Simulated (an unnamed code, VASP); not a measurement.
# BP in two plane-wave programs, part 2 of 2

Aim: how closely do two programs agree when they are given the same cell, functional and k mesh? The structure shown is the end of the unnamed-code relaxation below.

VASP 6.6.1 and the unnamed code.

So far. Step 3 (VASP: single point, PBE, pair 1): The run ends at a pressure of 3.91 GPa.

### Step 6. VASP: single point, PBE, pair 2 (continued)

Level of this step: PBE; plane waves and PAW (B, P) (VASP).

Numbers of over 12 decimals in the logs are rounded to 6 here.

Parts of OUTCAR (step 6):

```text
  Total       -0.0301941     -0.0301941     -0.4933973      0.0000000      0.0000000     -0.0000000
  in kB       -2.0432292     -2.0432292    -33.3881054      0.0000000      0.0000000     -0.0000000
  external PRESSURE =     -12.4915213 kB  Pullay stress =       0.0000000 kB

 POSITION                                       TOTAL-FORCE (eV/Angst)
 -----------------------------------------------------------------------------------
      0.00000      0.00000      0.00000        -0.000000     -0.000000     -0.000000
      3.40540      3.40540      3.44527         0.000000      0.000000      0.000000
 -----------------------------------------------------------------------------------
    total drift:                               -0.000000     -0.000000     -0.000000

  FREE ENERGIE OF THE ION-ELECTRON SYSTEM (eV)
  ---------------------------------------------------
  free  energy   TOTEN  =       -12.9284063469 eV

  energy  without entropy=      -12.9284063469  energy(sigma->0) =      -12.92840635

[... 1 part as in an earlier step ...]

[... 2 further parts left out ...]
[key lines of the parts left out:]
E-fermi :   7.8982
```

The run ends at a pressure of -1.25 GPa.

### Step 7. Comparison

Compared:

```tsv
quantity	unnamed code	VASP	difference
pressure (GPa)	-1.05	-1.25	+0.20
gap on the k mesh (eV)	1.171	1.167	+0.004
```

A gap on the mesh is an upper bound, since the band edges may lie between its points.

### Step 8. The unnamed code: relaxation, PBE

This run makes the geometry at which the two programs are then compared. The cell compared in this pair holds 23.37 Å³, against 23.68 Å³ for the pair before.

The structure compared here is the end of the unnamed-code relaxation.

Contents of input.yaml:

```yaml
crystal:
  lattice:
    - [0.0, 2.2741054671, 2.2513644124]
    - [2.2741054671, 0.0, 2.2513644124]
    - [2.2741054671, 2.2741054671, 0.0]
  atoms:
    - { symbol: B, position: [0.0, 0.0, 0.0] }
    - { symbol: P, position: [0.75, 0.75, 0.75] }
  conventional_axes: [[-1, 1, 1], [1, -1, 1], [1, 1, -1]]
kpoints:
  mp_grid: { grid: [12, 12, 12] }
hamiltonian:
  xc: pbe
  pseudopotentials: { kind: paw, paw: { folder: soft_1 } }
scf:
  occupations: { method: gaussian, width: 0.02 }
output:
  forces: true
  stress: true
  eigenvalues: true
relax:
  adjacent_minimum: "off"
  f_tol: 0.001
  max_steps: 60
  cell: { stress_tol: 0.01, fix: [c, angles] }
```

Started as:

```
> dft run input.yaml --threads 4 --pin off --max-ram 10240MiB --backend cpu --events-out ev --progress --plain --runs-dir out
```

What it wrote:

```text
[...]
Crystal: 2 atoms, lattice volume = 23.286 Å³
Basis set: ecut = 420 eV, 459 PW (Γ), exchange–correlation on 48×48×48 points (8 copies of the dense FFT grid, shifted against one another)
Bands: 8, of which v1, the nominal top of the filled ones, is band 4 counted from 1 (3 counted from 0)
Symmetry: 8 space group operations
[...]
k-points: 163 of 1728 (time reversal used)
[...]
P = ⅓ Tr σ = 1.0493 GPa (10.493 kbar)
--- Band table (eV; the first three rows and the last of 163) ---
[...]
--- Relaxed structure (3 steps of the walk, 3 accepted, 1 SCFs on fresh bases) ---
[...]
cell:  # Å, volume = 23.3721 Å³
    - [0, 2.278301, 2.2513644124]
    - [2.278301, 0, 2.2513644124]
    - [2.278301, 2.278301, 0]
  atoms:
    - { symbol: B, position: [0, 0, 0] }
    - { symbol: P, position: [0.750000, 0.750000, 0.750000] }
[key lines of the parts left out:]
SCF converged after 6 iterations
Free energy (F): -912.445996 eV
Fermi energy:    9.846281 eV
```

Elapsed: 3.6 s, on 4 threads of Arm Neoverse V2, shared host; peak memory 0.33 GiB.

### Step 9. VASP: single point, PBE, pair 3

The same cell, functional, mesh and smearing now go to VASP, with its own data sets.

Contents of INCAR:

```
SYSTEM = BP
PREC = Accurate
ENCUT = 500
EDIFF = 1E-06
NELM = 120
ISMEAR = 0
SIGMA = 0.02
LREAL = .FALSE.
ALGO = Normal
GGA = PE
NBANDS = 10
LORBIT = 11
LWAVE = .FALSE.
LCHARG = .FALSE.
ISIF = 2
LASPH = .TRUE.
GGA_COMPAT = .FALSE.
EFERMI = MIDGAP
```

Contents of POSCAR:

```
BP
1.0
    0.0000000000      2.2783013396      2.2513644124
    2.2783013396      0.0000000000      2.2513644124
    2.2783013396      2.2783013396      0.0000000000
B P
1 1
Direct
    0.0000000000      0.0000000000      0.0000000000
    0.7500000000      0.7500000000      0.7500000000
```

Contents of KPOINTS:

```
Automatic mesh
0
Gamma
12 12 12
0 0 0
```

Potentials, in the order of the species: B and P (PBE family, release 64).

Started as:

```
> mpirun -np 1 vasp_std
```

What it wrote:

```text
[... set-up lines as in an earlier step ...]
 entering main loop
       N       E                     dE             d eps       ncg     rms          rms(c)
DAV:   1     0.867926282796E+01    0.86793E+01   -0.39601E+03  3268   0.703E+02
DAV:   2    -0.130888320288E+02   -0.21768E+02   -0.20857E+02  4662   0.109E+02
DAV:   3    -0.136327859839E+02   -0.54395E+00   -0.54243E+00  4008   0.159E+01
DAV:   4    -0.136349962149E+02   -0.22102E-02   -0.22099E-02  4048   0.114E+00
[...]
DAV:  10    -0.129286419298E+02   -0.19785E-03   -0.28568E-04  3820   0.111E-01    0.294E-02
DAV:  11    -0.129286511180E+02   -0.91882E-05   -0.99378E-06  4142   0.225E-02    0.312E-02
DAV:  12    -0.129286521038E+02   -0.98579E-06   -0.38882E-06  3632   0.107E-02
   1 F= -.12928652E+02 E0= -.12928652E+02  d E =0.000000E+00
```

Hardware: 1 MPI rank of Intel Xeon Platinum 8375C at 2.90GHz (Ice Lake), shared host.

OUTCAR, selected parts (step 9):

```text
  Total       -0.0308128     -0.0308128      0.4267836      0.0000000      0.0000000      0.0000000
  in kB       -2.1122417     -2.1122417     29.2563548      0.0000000      0.0000000      0.0000000
  external PRESSURE =       8.3439571 kB  Pullay stress =       0.0000000 kB

 POSITION                                       TOTAL-FORCE (eV/Angst)
 -----------------------------------------------------------------------------------
      0.00000      0.00000      0.00000        -0.000000     -0.000000      0.000000
      3.41745      3.41745      3.37705         0.000000      0.000000      0.000000
 -----------------------------------------------------------------------------------
    total drift:                               -0.000000     -0.000000     -0.000000

  FREE ENERGIE OF THE ION-ELECTRON SYSTEM (eV)
  ---------------------------------------------------
  free  energy   TOTEN  =       -12.9286521038 eV

  energy  without entropy=      -12.9286521038  energy(sigma->0) =      -12.92865210

[... 1 part as in an earlier step ...]

[... 2 further parts left out ...]
[key lines of the parts left out:]
E-fermi :   8.0342
```

The run ends at a pressure of 0.83 GPa.

### Step 10. Differences

The two programs side by side:

```tsv
quantity	unnamed code	VASP	difference
pressure (GPa)	1.05	0.83	+0.21
gap on the k mesh (eV)	1.062	1.058	+0.004
```

A gap on the mesh is an upper bound, since the band edges may lie between its points.

### Step 11. Summary of results

```json
{
  "difference in gap on the k mesh (single point, PBE, pair 1)": "0.0051 eV",
  "difference in gap on the k mesh (single point, PBE, pair 2)": "0.0039 eV",
  "difference in gap on the k mesh (single point, PBE, pair 3)": "0.0043 eV"
}
```

In words: The difference in gap on the k mesh is 0.0051 eV (single point, PBE, pair 1), within the 0.08 eV picked in this series as the mark of a large difference. 5 further pairs of this series are not shown here. How closely two codes agree says nothing of how well the functional describes the real material.

[Lines on the potential files, build, host, timing and source positions are cut from VASP's logs without a mark.]

[Logs are printed without paths, hosts, clocks, repeated set-up lines and the standing remarks that a program may print on its own settings, such as how far it seeks lower states.]

[Hosts, paths, dates, database ids (printed as entryN), source tags and the programs' standing remarks are cut or masked in the printed files.]

[VASP runs that did not converge can be left out without a line of their own.]
